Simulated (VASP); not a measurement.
# ZrO2: O into a neighbouring O vacancy

Aim: the barrier for one hop in ZrO2: O into a neighbouring O vacancy. The start is a cell from a database of measured crystal structures.

Calculated with VASP 6.6.1; PBEsol; plane waves and PAW (Zr_sv, O).

Report form: the programs' logs are mostly left out.

### 1. The host crystal

It takes space group P2_1/c (No. 14, monoclinic). Conventional cell: a = 5.149 Å, b = 5.202 Å, c = 5.323 Å, α = 90.00°, β = 99.16°, γ = 90.00°. Zr has 7 O at 2.05 to 2.27 Å nearest. Nearest to O lie 3 Zr at 2.05 to 2.16 Å. Nearest to O lie 4 Zr at 2.15 to 2.27 Å. Farther neighbours and most contacts between anions are not listed.

### 2. Relax the host

First cell and atoms are relaxed at a raised cutoff, so that later runs start from this functional's own cell.

The input, INCAR:

```
SYSTEM = ZrO2
PREC = Normal
ENCUT = 520
EDIFF = 1E-05
NELM = 120
ISMEAR = 0
SIGMA = 0.1
LREAL = Auto
ALGO = Fast
GGA = PS
NBANDS = 60
LASPH = .TRUE.
LORBIT = 11
LWAVE = .FALSE.
LCHARG = .FALSE.
KPAR = 3
NCORE = 2
IBRION = 2
NSW = 40
ISIF = 3
EDIFFG = -0.03
POTIM = 0.4
```

The input, POSCAR:

```
ZrO2
1.0
    5.1487000000      0.0000000000      0.0000000000
    0.0000000000      5.2023000000      0.0000000000
   -0.8477618041      0.0000000000      5.2551587544
Zr O
4 8
Direct
    0.2762000000      0.4603000000      0.7090000000
    0.7238000000      0.9603000000      0.7910000000
    0.7238000000      0.5397000000      0.2910000000
    0.2762000000      0.0397000000      0.2090000000
    0.0694000000      0.1685000000      0.8463000000
    0.9306000000      0.6685000000      0.6537000000
    0.9306000000      0.8315000000      0.1537000000
    0.0694000000      0.3315000000      0.3463000000
    0.4490000000      0.7441000000      0.9792000000
    0.5510000000      0.2441000000      0.5208000000
    0.5510000000      0.2559000000      0.0208000000
    0.4490000000      0.7559000000      0.4792000000
```

The input, KPOINTS:

```
Automatic mesh
0
Gamma
3 3 3
0 0 0
```

The projector-augmented-wave data sets are Zr_sv and O (PBE family, release 64).

Command:

```console
> mpirun -np 6 vasp_std
```

Wall time 32 s (6 MPI ranks of Intel Xeon 6975P-C (Granite Rapids), shared host); peak memory 1.1 GiB.

The gap is read on the k-mesh alone, so it is an upper bound where the band edges lie off the mesh. The PAW data sets were made with PBE, which is usual practice but a small mismatch for other functionals. The run keeps the 4 symmetry operations of its start, so it cannot find a distortion of lower symmetry.

The steps of the relaxation:

| step | energy less that of the first step (eV) | largest force (eV/Å) | pressure (GPa) | volume (Å³) |
| --- | --- | --- | --- | --- |
| 1 | 0.0000 | 0.1473 | -1.48 | 140.76 |
| 2 | -0.0040 | 0.1251 | 1.74 | 139.00 |
| 3 | -0.0069 | 0.1313 | 0.50 | 139.71 |
| 4 | -0.0114 | 0.0888 | 0.22 | 139.84 |
| 5 | -0.0127 | 0.1183 | 0.01 | 139.95 |
| 6 | -0.0140 | 0.0464 | -0.01 | 140.02 |
| 7 | -0.0140 | 0.0395 | -0.04 | 140.02 |
| 8 | -0.0143 | 0.0135 | 0.02 | 139.98 |

| cell as run | before | after | change |
| --- | --- | --- | --- |
| a (Å) | 5.149 | 5.135 | -0.3 % |
| b (Å) | 5.202 | 5.209 | +0.1 % |
| c (Å) | 5.323 | 5.309 | -0.3 % |
| β (°) | 99.16 | 99.62 | +0.5 % |
| volume (Å³/atom) | 11.73 | 11.67 | -0.6 % |

The atoms that moved most (Å, as changes of fractional coordinates times the final cell):

| atom | dx | dy | dz | length |
| --- | --- | --- | --- | --- |
| Zr2 | -0.004 | -0.019 | -0.004 | 0.020 |
| Zr3 | -0.004 | 0.019 | -0.004 | 0.020 |
| Zr4 | 0.004 | 0.019 | 0.004 | 0.020 |
| Zr1 | 0.004 | -0.019 | 0.004 | 0.020 |
| O6 | 0.007 | -0.003 | 0.006 | 0.010 |
| O7 | 0.007 | 0.003 | 0.006 | 0.010 |
| O5 | -0.007 | -0.003 | -0.006 | 0.010 |
| O8 | -0.007 | 0.003 | -0.006 | 0.010 |

The relaxed structure:

```xyz
12
Lattice="5.1345 0.0000 -0.0203 0.0000 5.2087 0.0000 -0.8661 0.0000 5.2377" Properties=species:S:1:pos:R:3 pbc="T T T"
Zr    0.8078    2.3787    3.7121
Zr    3.0275    4.9830    4.1242
Zr    3.4605    2.8300    1.5053
Zr    1.2409    0.2257    1.0932
O    -0.3841    0.8750    4.4256
O     4.2193    3.4793    3.4107
O     4.6524    4.3337    0.7918
O     0.0490    1.7293    1.8068
O     1.4577    3.8691    5.1184
O     2.3775    1.2647    2.7179
O     2.8106    1.3396    0.0990
O     1.8908    3.9439    2.4995
```

A gap read on the k-mesh alone can miss the band edges.

This step gave:

```
electronic cycles              : 65
electrons                      : 96
free energy (TOTEN)            : -120.2686 eV
Fermi energy                   : 6.339 eV
metallic                       : no
gap on the k-mesh              : 3.713 eV
least direct gap on the k-mesh : 3.796 eV
```

The run ended after 8 ionic steps, 0.014 eV below its first step, once forces and stress met EDIFFG = -0.03.

### 3. Relax the start

System of this step: Zr16O31. The cell holds 47 atoms: 16 Zr and 31 O. Cell: a = 9.528 Å, b = 8.519 Å, c = 9.528 Å, α = 110.9°, β = 113.7°, γ = 108.2°. It derives from ZrO2. Nearest the centre at fractional (0.573, 0.621, 0.261): O41 at 1.28 Å, Zr1 at 1.74 Å, Zr14 at 1.75 Å, O34 at 2.57 Å, Zr7 at 2.71 Å, O36 at 2.72 Å, O29 at 2.74 Å, O32 at 2.87 Å. The cell carries charge +2.

A path needs two true minima; the start is relaxed with symmetry off.

This cell carries charge +2, set by NELECT and balanced by a uniform background.

The input, INCAR:

```
SYSTEM = Zr16O31
PREC = Normal
ENCUT = 400
EDIFF = 1E-05
NELM = 120
ISMEAR = 0
SIGMA = 0.05
LREAL = Auto
ALGO = Fast
GGA = PS
NELECT = 376
NBANDS = 222
LASPH = .TRUE.
LORBIT = 11
LWAVE = .FALSE.
LCHARG = .FALSE.
KPAR = 6
IBRION = 2
NSW = 60
ISIF = 2
EDIFFG = -0.05
POTIM = 0.4
MAXMIX = 40
ISYM = 0
```

The input, POSCAR:

```
Zr16O31
1.0
   -6.0006210792      5.2086720887      5.2580410950
    4.2683271920     -5.2086720887      5.2174029244
    6.0006210792      5.2086720887     -5.2580410950
Zr O
16 31
Direct
    0.5854470147      0.4948413477      0.3692267787
    0.0858168113      0.9918745200      0.3662116864
    0.0850438270      0.4931909189      0.8670560776
    0.5843369788      0.9952235771      0.8676733698
    0.8722025194      0.7540552629      0.8379048471
    0.3729639892      0.2570911889      0.8409573598
    0.3729577990      0.7550609698      0.3377932541
    0.8778476132      0.2582811284      0.3420800343
    0.4127832294      0.5008780674      0.6241638615
    0.9175864593      0.0062317902      0.6327880293
    0.9139239599      0.5098729138      0.1350014344
    0.4192880956      0.0120496113      0.1385670563
    0.1237100208      0.2427957194      0.1560798641
    0.6228972405      0.7421152409      0.1578276378
    0.6245559755      0.2430670776      0.6582058544
    0.1256598523      0.7424838215      0.6602829741
    0.0089302871      0.9583749547      0.1208573180
    0.0070424005      0.4537765100      0.6175342633
    0.5062979130      0.9602587602      0.6178362429
    0.6583916049      0.7927629485      0.7975672513
    0.1600365827      0.2914159221      0.8004175817
    0.1608719870      0.7902943985      0.2981795580
    0.6596988889      0.2902824732      0.3014907414
    0.4951827789      0.5433364568      0.8848652246
    0.9953203924      0.0424826271      0.8820598712
    0.9899111268      0.5419472740      0.3827198133
    0.4940225770      0.0450189451      0.3812937077
    0.3331982089      0.2042072573      0.1967562030
    0.8386996792      0.7067965195      0.2027161767
    0.8403614171      0.2075407187      0.7008994010
    0.3389289814      0.7079995355      0.7020646030
    0.8586088171      0.7084745034      0.5967308389
    0.3582232967      0.2105528106      0.5952675900
    0.3612839047      0.7165833133      0.0956100159
    0.8644963996      0.2164822163      0.0973665618
    0.3773558270      0.5333615281      0.3954545145
    0.8804113800      0.0378864708      0.3998591204
    0.8831888815      0.5381783160      0.8970658266
    0.3805887440      0.0344643479      0.8967397626
    0.1384067362      0.2883989144      0.4032110243
    0.6314885546      0.7834684707      0.4033141386
    0.6420999798      0.2849655244      0.9098374720
    0.1386310259      0.7816693944      0.9024884982
    0.6184169317      0.4642043630      0.6016393832
    0.1182658950      0.9628194337      0.6028091754
    0.1156365922      0.4602319704      0.1005559612
    0.6138271384      0.9615791212      0.1006252533
```

The input, KPOINTS:

```
Automatic mesh
0
Gamma
2 2 2
0 0 0
```

Command:

```console
> mpirun -np 6 vasp_std
```

Wall time 25 min (6 MPI ranks); peak memory 4 GiB.

The steps of the relaxation (22 of 26):

| step | energy less that of the first step (eV) | largest force (eV/Å) |
| --- | --- | --- |
| 1 | 0.0000 | 4.7156 |
| 2 | -1.8091 | 2.1982 |
| 3 | -1.8793 | 1.5329 |
| 5 | -2.3326 | 0.8557 |
| 6 | -2.5041 | 0.5666 |
| 7 | -2.5057 | 0.5506 |
| 8 | -2.5983 | 0.2932 |
| 9 | -2.6113 | 0.2698 |
| 11 | -2.6563 | 0.3018 |
| 12 | -2.6804 | 0.1812 |
| 13 | -2.6805 | 0.1925 |
| 14 | -2.6954 | 0.1287 |
| 15 | -2.6964 | 0.1750 |
| 16 | -2.7041 | 0.1018 |
| 18 | -2.7087 | 0.0873 |
| 19 | -2.7091 | 0.1034 |
| 20 | -2.7115 | 0.0919 |
| 21 | -2.7115 | 0.0812 |
| 22 | -2.7136 | 0.0558 |
| 24 | -2.7149 | 0.0623 |
| 25 | -2.7154 | 0.0630 |
| 26 | -2.7165 | 0.0375 |

The atoms that moved most (Å):

| atom | dx | dy | dz | length |
| --- | --- | --- | --- | --- |
| O41 | -0.348 | 0.006 | -0.070 | 0.355 |
| O28 | -0.051 | -0.123 | 0.201 | 0.241 |
| Zr1 | 0.136 | 0.150 | -0.118 | 0.234 |
| Zr6 | -0.215 | -0.075 | -0.038 | 0.231 |
| O23 | -0.003 | -0.161 | 0.154 | 0.223 |
| O24 | 0.041 | 0.069 | -0.164 | 0.183 |
| Zr14 | 0.065 | -0.084 | 0.142 | 0.177 |
| Zr9 | 0.129 | 0.045 | -0.046 | 0.144 |

Numbers from this step:

| Property | Result |
| --- | --- |
| electronic cycles | 240 |
| electrons | 376 |
| free energy (TOTEN) | -487.6019 eV |
| Fermi energy | 5.996 eV |
| gap on the k-mesh | 3.471 eV |
| least direct gap on the k-mesh | 3.516 eV |

The run ended after 26 ionic steps, 2.716 eV below its first step, once the forces on the free atoms met EDIFFG = -0.05.

### 4. Relax the end

The end state is relaxed in the same way, so that both ends share their errors.

This cell carries charge +2, set by NELECT and balanced by a uniform background.

INCAR is that of step 3.

The input, POSCAR:

```
Zr16O31
1.0
   -6.0006210792      5.2086720887      5.2580410950
    4.2683271920     -5.2086720887      5.2174029244
    6.0006210792      5.2086720887     -5.2580410950
Zr O
16 31
Direct
    0.5830416349      0.4961575709      0.3695893592
    0.0819949682      0.9939179744      0.3669846578
    0.0815663127      0.4916707937      0.8678665246
    0.5800908296      0.9926998673      0.8670195522
    0.8757942458      0.7584441914      0.8378279862
    0.3696561055      0.2494994266      0.8371356098
    0.3747168356      0.7560410809      0.3414559929
    0.8752192702      0.2569045254      0.3392518372
    0.4209558256      0.5083379960      0.6382783400
    0.9163794448      0.0052516634      0.6317108526
    0.9170398252      0.5071737230      0.1333409611
    0.4172464201      0.0020203610      0.1312818716
    0.1302903221      0.2440734820      0.1595543277
    0.6250902156      0.7423106040      0.1611615627
    0.6260931685      0.2465017615      0.6671109289
    0.1237488844      0.7384307727      0.6583382295
    0.0080645723      0.9595648221      0.1177283214
    0.0014835121      0.4584724602      0.6145690808
    0.5090411954      0.9537077737      0.6169181028
    0.6628413103      0.7986584410      0.7997181093
    0.1600721965      0.2982876534      0.8021177938
    0.1589205840      0.7893599141      0.2983396193
    0.6589766479      0.2964949660      0.3017877026
    0.4917014595      0.5439498655      0.8817711430
    0.9909013202      0.0397867869      0.8803822190
    0.9923600087      0.5419010299      0.3807558123
    0.4942748068      0.0452957158      0.3819046781
    0.3370762603      0.2043803204      0.1987885680
    0.8371705815      0.7066251558      0.1966084461
    0.8378568432      0.2050637581      0.6963522208
    0.3339882156      0.7027760162      0.6992606681
    0.8586872722      0.7116757527      0.5967965032
    0.3573923288      0.2129991384      0.5957261254
    0.3609292770      0.7146462496      0.0958430546
    0.8631998353      0.2095193800      0.0960894195
    0.3824258922      0.5321889874      0.3949506584
    0.8811635960      0.0364956392      0.3968393954
    0.8817923727      0.5379897604      0.8961417909
    0.3804012036      0.0352461106      0.8943168894
    0.1370316510      0.2849383574      0.4042157350
    0.5012575274      0.4554078461      0.1153818876
    0.6365566315      0.2861332833      0.9015391597
    0.1390932817      0.7838436093      0.9053899001
    0.6140125376      0.4572948377      0.6017502706
    0.1153605042      0.9684420926      0.6075875801
    0.1146032023      0.4617182657      0.1041507551
    0.6188600681      0.9642284791      0.1058414843
```

KPOINTS is that of step 3.

Command:

```console
> mpirun -np 6 vasp_std
```

The job ended after 23 min (6 MPI ranks; peak memory 4 GiB; 2.3 h of CPU time).

The steps of the relaxation:

| step | energy less that of the first step (eV) | largest force (eV/Å) |
| --- | --- | --- |
| 1 | 0.0000 | 4.8180 |
| 2 | -1.7762 | 2.8157 |
| 3 | -1.9260 | 1.9834 |
| 4 | -2.5079 | 0.7924 |
| 5 | -2.5619 | 0.8727 |
| 6 | -2.7247 | 0.5111 |
| 7 | -2.7247 | 0.5072 |
| 8 | -2.7938 | 0.2960 |
| 9 | -2.7977 | 0.3079 |
| 10 | -2.8245 | 0.1759 |
| 11 | -2.8259 | 0.2285 |
| 12 | -2.8406 | 0.1424 |
| 13 | -2.8409 | 0.1787 |
| 14 | -2.8489 | 0.1115 |
| 15 | -2.8489 | 0.1181 |
| 16 | -2.8535 | 0.0726 |
| 17 | -2.8536 | 0.0872 |
| 18 | -2.8558 | 0.0534 |
| 19 | -2.8558 | 0.0643 |
| 20 | -2.8571 | 0.0371 |

The atoms that moved most (Å):

| atom | dx | dy | dz | length |
| --- | --- | --- | --- | --- |
| O32 | 0.105 | -0.309 | 0.062 | 0.332 |
| O41 | 0.218 | 0.042 | 0.106 | 0.246 |
| Zr10 | 0.099 | 0.115 | 0.150 | 0.213 |
| Zr14 | -0.161 | -0.102 | 0.086 | 0.209 |
| Zr1 | -0.130 | 0.090 | -0.134 | 0.207 |
| Zr7 | 0.089 | -0.119 | -0.067 | 0.163 |
| O37 | 0.028 | 0.013 | -0.137 | 0.140 |
| O21 | 0.021 | 0.113 | 0.033 | 0.119 |

Numbers from this step:

* electronic cycles: 224
* free energy (TOTEN): -486.7611 eV
* Fermi energy: 5.960 eV
* gap on the k-mesh: 3.120 eV
* least direct gap on the k-mesh: 3.120 eV

The run ended after 20 ionic steps, 2.857 eV below its first step, once the forces on the free atoms met EDIFFG = -0.05.

(Part 1 of 2 ends here.)

[Lines on the potential files, build, host, timing and source positions are cut from VASP's logs without a mark.]

[Logs are printed without paths, hosts, clocks, repeated set-up lines and the standing remarks that a program may print on its own settings, such as how far it seeks lower states.]

[Hosts, paths, dates, database ids (printed as entryN), source tags and the programs' standing remarks are cut or masked in the printed files.]

[Runs that stopped without an error message from VASP are left out.]
